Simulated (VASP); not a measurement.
# MnCoGe (P6_3/mmc) in VASP: a series of runs

The runs below take MnCoGe through single point, with PBEsol.

Everything below comes from runs of VASP 6.6.1. Logs are shortened: lines on timing, memory, paths and dates and some standing lists are left out, and cuts for length are marked.

**1. Starting point**

The structure is hexagonal, space group P6_3/mmc (No. 194). The conventional cell has a = 4.091 Å, b = 4.091 Å, c = 5.144 Å, α = 90.00°, β = 90.00°, γ = 120.00°. Ge (site symmetry -6m2) is surrounded by 5 Co at 2.36 to 2.57 Å and 6 Mn at 2.69 Å. Co (site symmetry -6m2) is surrounded by 5 Ge at 2.36 to 2.57 Å and 6 Mn at 2.69 Å. Mn (site symmetry -3m) is surrounded by 2 Mn at 2.57 Å and 6 Ge at 2.69 Å and 6 Co at 2.69 Å.

The cell is a database's computed one.

**2. Single point, PBEsol, collinear spin, zero start**

INCAR

```
  ALGO = Normal
  EDIFF = 1E-7
  ENCUT = 520
  GGA = PS
  ISIF = 2
  ISMEAR = -1
  ISPIN = 2
  LASPH = T
  LCHARG = F
  LMAXMIX = 4
  LORBIT = 11
  LREAL = F
  LWAVE = F
  MAGMOM = 0 0 0 0 0 0
  NBANDS = 49
  NELM = 150
  NUPDOWN = 0.0
  PREC = Accurate
  SIGMA = 0.05
```

KPOINTS

```
k-points
0
Gamma
  6 6 5
```

POSCAR

```
MnCoGe
1.0
    4.0911399262      0.0000000000      0.0000000000
   -2.0455699631      3.5430311065      0.0000000000
    0.0000000000      0.0000000000      5.1438820000
Ge Co Mn
2 2 2
Direct
    0.3333333333      0.6666666667      0.2500000000
    0.6666666667      0.3333333333      0.7500000000
    0.6666666667      0.3333333333      0.2500000000
    0.3333333333      0.6666666667      0.7500000000
    0.0000000000      0.0000000000      0.5000000000
    0.0000000000      0.0000000000      0.0000000000
```

Potentials or basis: VASP PAW PBE potentials, release 64 (Ge_d, Co, Mn_pv).

Launch:

```console
> cat potpaw_PBE.64/Ge_d/POTCAR potpaw_PBE.64/Co/POTCAR potpaw_PBE.64/Mn_pv/POTCAR > POTCAR
> mpirun -np 1 vasp_std > vasp.out
```

OUTCAR:

```text
EDIFF = 1E-7
   ENCUT = 520
   GGA = PS
   ISIF = 2
   ISMEAR = -1
   ISPIN = 2
   LASPH = T
   LORBIT = 11
   LREAL = F
   NELM = 150
   NUPDOWN = 0.0
   PREC = Accurate

 ion  position               nearest neighbor table
   1  0.333  0.667  0.250-   3 2.36   3 2.36   3 2.36   4 2.57   4 2.57   5 2.69   6 2.69   6 2.69
                             5 2.69   6 2.69   5 2.69
   2  0.667  0.333  0.750-   4 2.36   4 2.36   4 2.36   3 2.57   3 2.57   5 2.69   6 2.69   5 2.69
                             6 2.69   5 2.69   6 2.69
   3  0.667  0.333  0.250-   1 2.36   1 2.36   1 2.36   2 2.57   2 2.57   5 2.69   6 2.69   5 2.69
                             6 2.69   5 2.69   6 2.69
   4  0.333  0.667  0.750-   2 2.36   2 2.36   2 2.36   1 2.57   1 2.57   5 2.69   6 2.69   6 2.69
                             5 2.69   6 2.69   5 2.69
   5  0.000  0.000  0.500-   6 2.57   6 2.57   3 2.69   4 2.69   1 2.69   2 2.69   1 2.69   4 2.69
                             2 2.69   3 2.69   2 2.69   3 2.69   1 2.69   4 2.69
   6  0.000  0.000  0.000-   5 2.57   5 2.57   3 2.69   4 2.69   1 2.69   2 2.69   1 2.69   4 2.69
                             2 2.69   3 2.69   2 2.69   3 2.69   1 2.69   4 2.69

  LATTYP: Found a hexagonal cell.
 ALAT       =     4.0911399262
 C/A-ratio  =     1.2573224316

  Lattice vectors:

 A1 = (   4.0911399262,   0.0000000000,   0.0000000000)
 A2 = (  -2.0455699631,   3.5430311065,   0.0000000000)
 A3 = (   0.0000000000,   0.0000000000,   5.1438820000)

Analysis of symmetry for initial positions (statically):
=====================================================================
 Subroutine PRICEL returns:
 Original cell was already a primitive cell.

 Routine SETGRP: Setting up the symmetry group for a
 hexagonal supercell.

 Subroutine GETGRP returns: Found 24 space group operations
 (whereof 12 operations were pure point group operations)
 out of a pool of 24 trial point group operations.

The static configuration has the point symmetry D_3d.
 The point group associated with its full space group is D_6h.

Analysis of symmetry for dynamics (positions and initial velocities):
=====================================================================
 Subroutine PRICEL returns:
 Original cell was already a primitive cell.

 Routine SETGRP: Setting up the symmetry group for a
 hexagonal supercell.

 Subroutine GETGRP returns: Found 24 space group operations
 (whereof 12 operations were pure point group operations)
 out of a pool of 24 trial point group operations.

The dynamic configuration has the point symmetry D_3d.
 The point group associated with its full space group is D_6h.

Analysis of structural, dynamic, and magnetic symmetry:
=====================================================================
 Subroutine PRICEL returns:
 Original cell was already a primitive cell.

 Routine SETGRP: Setting up the symmetry group for a
 hexagonal supercell.

 Subroutine GETGRP returns: Found 24 space group operations
 (whereof 12 operations were pure point group operations)
 out of a pool of 24 trial point group operations.

The overall configuration has the point symmetry D_3d.
 The point group associated with its full space group is D_6h.

 Subroutine INISYM returns: Found 24 space group operations
 (whereof 12 operations are pure point group operations),
 and found     1 'primitive' translations

----------------------------------------------------------------------------------------

                                     Primitive cell

  volume of cell :      74.5608

  direct lattice vectors                    reciprocal lattice vectors
     4.091139926  0.000000000  0.000000000     0.244430652  0.141122103  0.000000000
    -2.045569963  3.543031106  0.000000000     0.000000000  0.282244206  0.000000000
     0.000000000  0.000000000  5.143882000     0.000000000  0.000000000  0.194405704

  length of vectors
     4.091139926  4.091139926  5.143882000     0.282244206  0.282244206  0.194405704

  position of ions in fractional coordinates (direct lattice)
     0.333333333  0.666666667  0.250000000
     0.666666667  0.333333333  0.750000000
     0.666666667  0.333333333  0.250000000
     0.333333333  0.666666667  0.750000000
     0.000000000  0.000000000  0.500000000
     0.000000000  0.000000000  0.000000000

  ion indices of the primitive-cell ions
   primitive index   ion index
                 1           1
                 2           2
[... 56 lines left out ...]
   total plane-waves  NPLWV =  36000
   dimension x,y,z NGX =    30 NGY =   30 NGZ =   40
   dimension x,y,z NGXF=    60 NGYF=   60 NGZF=   80
   ions per type =               2   2   2
   NGX,Y,Z   is equivalent  to a cutoff of  12.19, 12.19, 12.93 a.u.
   NGXF,Y,Z  is equivalent  to a cutoff of  24.38, 24.38, 25.86 a.u.
 SYSTEM =  unknown system
   PREC   = accura    normal or accurate (medium, high low for compatibility)
   ISTART =      0    job   : 0-new  1-cont  2-samecut
   ICHARG =      2    charge: 1-file 2-atom 10-const
   ISPIN  =      2    spin polarized calculation?
   LNONCOLLINEAR =      F non collinear calculations
   LSORBIT =      F    spin-orbit coupling
   LASPH  =      T    aspherical Exc in radial PAW
   ENCUT  =  520.0 eV  38.22 Ry    6.18 a.u.   7.61  7.61  9.56*2*pi/ulx,y,z
   NELM   =    150;   NELMIN=  2; NELMDL= -5     # of ELM steps
   EDIFF  = 0.1E-06   stopping-criterion for ELM
   LREAL  =      F    real-space projection
   EDIFFG = 0.1E-05   stopping-criterion for IOM
   NSW    =      0    number of steps for IOM
   IBRION =     -1    ionic relax: 0-MD 1-quasi-New 2-CG
   NFREE  =      0    steps in history (QN), initial steepest desc. (CG)
   ISIF   =      2    stress and relaxation
   ISYM   =      2    0-nonsym 1-usesym 2-fastsym
   POTIM  = 0.5000    time-step for ionic-motion
   TEBEG  =    0.0;   TEEND  =   0.0 temperature during run
   PSTRESS=    0.0 pullay stress
   NELECT =      72.0000    total number of electrons
   NUPDOWN=       0.0000    fix difference up-down
   EMIN   =  10.00;   EMAX   =-10.00  energy-range for DOS
   EFERMI =   0.00;   METHOD = LEGACY
   ISMEAR =    -1;   SIGMA  =   0.05  broadening in eV -4-tet -1-fermi 0-gaus
   EFERMI_NEDOS =   21; number of points for ismear=-14 and -15
   IALGO  =     38    algorithm
   IMIX   =      4    mixing-type and parameters
     AMIX     =   0.40;   BMIX     =  1.00
     AMIX_MAG =   1.60;   BMIX_MAG =  1.00
  volume/ion in A,a.u.               =      12.43        83.86
  Fermi-wavevector in a.u.,A,eV,Ry     =   1.618138  3.057837 35.625096  2.618371
  Thomas-Fermi vector in A             =   2.712450
   LORBIT       =     11    0 simple, 1 ext, 2 COOP (PROOUT), +10 PAW based schemes
   GGA     = PS    functional components
   LHFCALC =     F    Hartree Fock is set to
   AEXX    =    0.0000 exact exchange contribution
   IVDW    =     0    specifies the selected vdW correction
   LEPSILON=     F    determine dielectric tensor
   LRPA    =     F    only Hartree local field effects (RPA)
 spin polarized calculation
  energy-cutoff  :      520.00
  volume of cell :       74.56
 maximum number of plane-waves:      2029
   NGX = 15   NGY = 15   NGZ = 19

 number of electron      71.9999982 magnetization       0.0000000

 number of electron      71.9999982 magnetization      -0.0000000

 Free energy of the ion-electron system (eV)
  ---------------------------------------------------
  ext. energy  EPLUGINS =         0.00000000
  ---------------------------------------------------
  free energy    TOTEN  =       -44.72998866 eV

  energy without entropy =      -44.59477200  energy(sigma->0) =      -44.66238033

 E-fermi :   9.4546     XC(G=0): -13.2642

 val. band max:        9.4476652730   @ k =   0.1667   0.0000   0.4000
 cond. band min:       9.4597992873   @ k =   0.3333   0.1667   0.2000
 fundamental gap:      0.0121340142
 Fermi energy:         9.4545830486

 spin component 1

 k-point     1 :       0.0000    0.0000    0.0000
  band No.  band energies     occupation
      1     -38.4943      1.00000
      2     -38.2756      1.00000
      3     -38.2756      1.00000
      4     -38.2450      1.00000
      5     -38.2450      1.00000
      6     -38.2125      1.00000
[... 1060 lines left out ...]
     47      17.5379      0.00000
     48      17.9356      0.00000
 Fermi energy:         9.4546051517

 spin component 2

 k-point     1 :       0.0000    0.0000    0.0000
  band No.  band energies     occupation
      1     -38.4943      1.00000
      2     -38.2756      1.00000
      3     -38.2756      1.00000
      4     -38.2450      1.00000
      5     -38.2450      1.00000
      6     -38.2125      1.00000
[... 1060 lines left out ...]
     47      17.5379      0.00000
     48      17.9356      0.00000
 [bands above 48 left out]

------------------------ aborting loop because EDIFF is reached ----------------------------------------

  FORCE on cell =-STRESS in cart. coord.  units (eV):
  Direction    XX          YY          ZZ          XY          YZ          ZX
  --------------------------------------------------------------------------------------
  -------------------------------------------------------------------------------------
  Total       -7.5525473     -7.5525473     -9.4295887     -0.0000000      0.0000000      0.0000000
  in kB     -162.2907399   -162.2907399   -202.6250034     -0.0000000      0.0000000      0.0000000
  external PRESSURE =    -175.7354944 kB  Pullay stress =       0.0000000 kB

 VOLUME and BASIS-vectors are now :
 -----------------------------------------------------------------------------
  energy-cutoff  :      520.00
  volume of cell :       74.56
      direct lattice vectors                 reciprocal lattice vectors
     4.091139926  0.000000000  0.000000000     0.244430652  0.141122103  0.000000000
    -2.045569963  3.543031106  0.000000000     0.000000000  0.282244206  0.000000000
     0.000000000  0.000000000  5.143882000     0.000000000  0.000000000  0.194405704

 POSITION                                       TOTAL-FORCE (eV/Angst)
 -----------------------------------------------------------------------------------
     -0.00000      2.36202      1.28597        -0.000000      0.000000      0.000000
      2.04557      1.18101      3.85791        -0.000000     -0.000000      0.000000
      2.04557      1.18101      1.28597         0.000000     -0.000000      0.000000
     -0.00000      2.36202      3.85791         0.000000      0.000000      0.000000
      0.00000      0.00000      2.57194         0.000000      0.000000      0.000000
      0.00000      0.00000      0.00000         0.000000      0.000000      0.000000
 -----------------------------------------------------------------------------------
    total drift:                                0.000000     -0.000000      0.000000

  FREE ENERGIE OF THE ION-ELECTRON SYSTEM (eV)
  ---------------------------------------------------
  free  energy   TOTEN  =       -44.7299886618 eV

  energy  without entropy=      -44.5947719959  energy(sigma->0) =      -44.66238033

 total charge

# of ion       s       p       d       tot
------------------------------------------
    1        1.077   1.278  10.115  12.471
    2        1.077   1.278  10.115  12.471
    3        0.431   0.487   7.468   8.385
    4        0.431   0.487   7.468   8.385
    5        0.288   6.277   5.131  11.697
    6        0.288   6.277   5.131  11.697
--------------------------------------------------
tot          3.593  16.085  45.427  65.105

 magnetization (x)

# of ion       s       p       d       tot
------------------------------------------
    1       -0.000  -0.000  -0.000  -0.000
    2       -0.000  -0.000  -0.000  -0.000
    3       -0.000  -0.000  -0.000  -0.000
    4       -0.000  -0.000  -0.000  -0.000
    5        0.000  -0.000   0.000   0.000
    6        0.000  -0.000   0.000   0.000
--------------------------------------------------
tot         -0.000  -0.000   0.000   0.000
```

Run time: 8.2 min. Hardware: 1 thread of AMD EPYC 7R13, shared host; peak memory 0.25 GiB.

Results:

- Free energy: -44.7300 eV
- Pressure: -17.6 GPa
- Net moment: 0.00 μB per cell
- Valence electrons inside the program's atomic spheres: Ge 12.47; Co 8.38; Mn 11.70

Caveat: the PAW data sets were made with another functional, which shifts forces and pressure a little; the total moment is fixed, so each spin has its own Fermi level.

**3. Single point, PBEsol, collinear spin, typed start**

INCAR

```
PREC = Accurate
ENCUT = 520
EDIFF = 1E-6
ISMEAR = -1
SIGMA = 0.05
LREAL = False
LASPH = True
NELM = 150
ALGO = Normal
ISIF = 2
LWAVE = False
LCHARG = False
ISPIN = 2
MAGMOM = 0 0 0.5 0.5 1 1
LORBIT = 11
NUPDOWN = 3.0
LMAXMIX = 4
GGA = PS
NBANDS = 49
```

KPOINTS

```
Automatic mesh
0
Gamma
  6 6 5
```

POSCAR is that of step 2.

Potentials or basis: VASP PAW PBE potentials, release 64 (Ge_d, Co, Mn_pv).

Launch:

```console
> cat potpaw_PBE.64/Ge_d/POTCAR potpaw_PBE.64/Co/POTCAR potpaw_PBE.64/Mn_pv/POTCAR > POTCAR
> mpirun -np 1 vasp_std > vasp.out
```

OUTCAR:

```text
PREC = Accurate
   ENCUT = 520
   EDIFF = 1E-6
   ISMEAR = -1
   LREAL = False
   LASPH = True
   NELM = 150
   ISIF = 2
   ISPIN = 2
   LORBIT = 11
   NUPDOWN = 3.0
   GGA = PS

 ion  position               nearest neighbor table
   1  0.333  0.667  0.250-   3 2.36   3 2.36   3 2.36   4 2.57   4 2.57   5 2.69   6 2.69   6 2.69
                             5 2.69   6 2.69   5 2.69
   2  0.667  0.333  0.750-   4 2.36   4 2.36   4 2.36   3 2.57   3 2.57   5 2.69   6 2.69   5 2.69
                             6 2.69   5 2.69   6 2.69
   3  0.667  0.333  0.250-   1 2.36   1 2.36   1 2.36   2 2.57   2 2.57   5 2.69   6 2.69   5 2.69
                             6 2.69   5 2.69   6 2.69
   4  0.333  0.667  0.750-   2 2.36   2 2.36   2 2.36   1 2.57   1 2.57   5 2.69   6 2.69   6 2.69
                             5 2.69   6 2.69   5 2.69
   5  0.000  0.000  0.500-   6 2.57   6 2.57   3 2.69   4 2.69   1 2.69   2 2.69   1 2.69   4 2.69
[... 2388 lines left out ...]
     -0.00000      2.36202      3.85791        -0.000000     -0.000000      0.000000
      0.00000      0.00000      2.57194         0.000000     -0.000000      0.000000
      0.00000      0.00000      0.00000        -0.000000     -0.000000      0.000000
 -----------------------------------------------------------------------------------
    total drift:                                0.000000     -0.000000      0.000000

  FREE ENERGIE OF THE ION-ELECTRON SYSTEM (eV)
  ---------------------------------------------------
  free  energy   TOTEN  =       -45.5993470448 eV

  energy  without entropy=      -45.5583141275  energy(sigma->0) =      -45.57883059

 total charge

# of ion       s       p       d       tot
------------------------------------------
    1        1.086   1.291  10.110  12.487
    2        1.086   1.291  10.110  12.487
    3        0.433   0.501   7.453   8.387
    4        0.433   0.501   7.453   8.387
    5        0.290   6.283   5.114  11.687
    6        0.290   6.283   5.114  11.687
--------------------------------------------------
tot          3.618  16.149  45.355  65.123

 magnetization (x)

# of ion       s       p       d       tot
------------------------------------------
    1       -0.005  -0.072   0.006  -0.071
    2       -0.005  -0.072   0.006  -0.071
    3       -0.027  -0.039  -0.450  -0.516
    4       -0.027  -0.039  -0.450  -0.516
    5        0.014   0.009   2.049   2.072
    6        0.014   0.009   2.049   2.072
--------------------------------------------------
tot         -0.036  -0.204   3.209   2.969
```

stdout:

```text
POSCAR found type information on POSCAR GeCoMn
 POSCAR found :  3 types and       6 ions
 scaLAPACK will be used
 -----------------------------------------------------------------------------
|                                                                             |
|                                                                             |
|     You enforced a specific xc type in the INCAR file but a different       |
|     I HOPE YOU KNOW WHAT YOU ARE DOING!                                     |
|                                                                             |
 -----------------------------------------------------------------------------

 LDA part: xc-table for (Slater+PW92), standard interpolation
 POSCAR, INCAR and KPOINTS ok, starting setup
 FFT: planning ... GRIDC
 FFT: planning ... GRID_SOFT
 FFT: planning ... GRID
 WAVECAR not read
 entering main loop
```

Run time: 8.5 min. Hardware: 1 thread of AMD EPYC 7R13, shared host; peak memory 0.25 GiB.

What came out:

```yaml
Free_energy: -45.5993 eV
Pressure: -12.3 GPa
Net_moment: 3.00 μB per cell
Site_moments: Ge -0.07; Co -0.52; Mn +2.07 μB
Valence_electrons_inside_the_program's_atomic_spheres: Ge 12.49; Co 8.39; Mn 11.69
```

Caveat: the PAW data sets were made with another functional, which shifts forces and pressure a little; the total moment is fixed, so each spin has its own Fermi level.

**4. Single point, PBEsol, collinear spin, typed start**

INCAR

```
SYSTEM = MnCoGe
PREC = Accurate
ENCUT = 520
EDIFF = 1E-6
ISMEAR = -1
SIGMA = 0.05
LREAL = .FALSE.
LASPH = .TRUE.
NELM = 150
ALGO = Normal
ISIF = 2
LWAVE = .FALSE.
LCHARG = .FALSE.
ISPIN = 2
MAGMOM = 0 0 1 1 2 2
LORBIT = 11
NUPDOWN = 6.0
LMAXMIX = 4
GGA = PS
NBANDS = 49
```

KPOINTS

```
regular mesh
0
G
  6 6 5
  0 0 0
```

POSCAR is that of step 3.

Launch:

```console
> cat potpaw_PBE.64/Ge_d/POTCAR potpaw_PBE.64/Co/POTCAR potpaw_PBE.64/Mn_pv/POTCAR > POTCAR
> mpirun -np 1 vasp_std > vasp.out
```

Run time: 8 min. Hardware: 1 thread of AMD EPYC 7R13, shared host; peak memory 0.25 GiB.

It converged, with:

| Item | Value |
| --- | --- |
| Free energy | -45.9903 eV |
| Pressure | -9.7 GPa |
| Net moment | 6.00 μB per cell |
| Site moments | Ge -0.09; Co +0.39; Mn +2.64 μB |
| Valence electrons inside the program's atomic spheres | Ge 12.49; Co 8.41; Mn 11.68 |

Stress tensor (GPa, compression positive):
```
-9.59  0.00  0.00
 0.00 -9.59  0.00
 0.00  0.00 -9.85
```

Caveat: the PAW data sets were made with another functional, which shifts forces and pressure a little; the total moment is fixed, so each spin has its own Fermi level.

**5. Overview**

| spin | fixed moment (μB) | pressure (GPa) | moment (μB) |
| --- | --- | --- | --- |
| collinear, zero start | 0.0 | -17.6 | 0.00 |
| collinear, typed start | 3.0 | -12.3 | 3.00 |
| collinear, typed start | 6.0 | -9.7 | 6.00 |

Alike in all rows: task single point; level PBEsol; potentials or basis VASP PAW PBE potentials, release 64 (Ge_d, Co, Mn_pv); cell as given; k mesh 6 × 6 × 5; cutoff (eV) 520; smearing fermi-dirac 0.05 eV.

Caveats: the PAW data sets were made with another functional, which shifts forces and pressure a little; the total moment is fixed, so each spin has its own Fermi level.

Absolute energies hang on the potentials; compare differences alone.
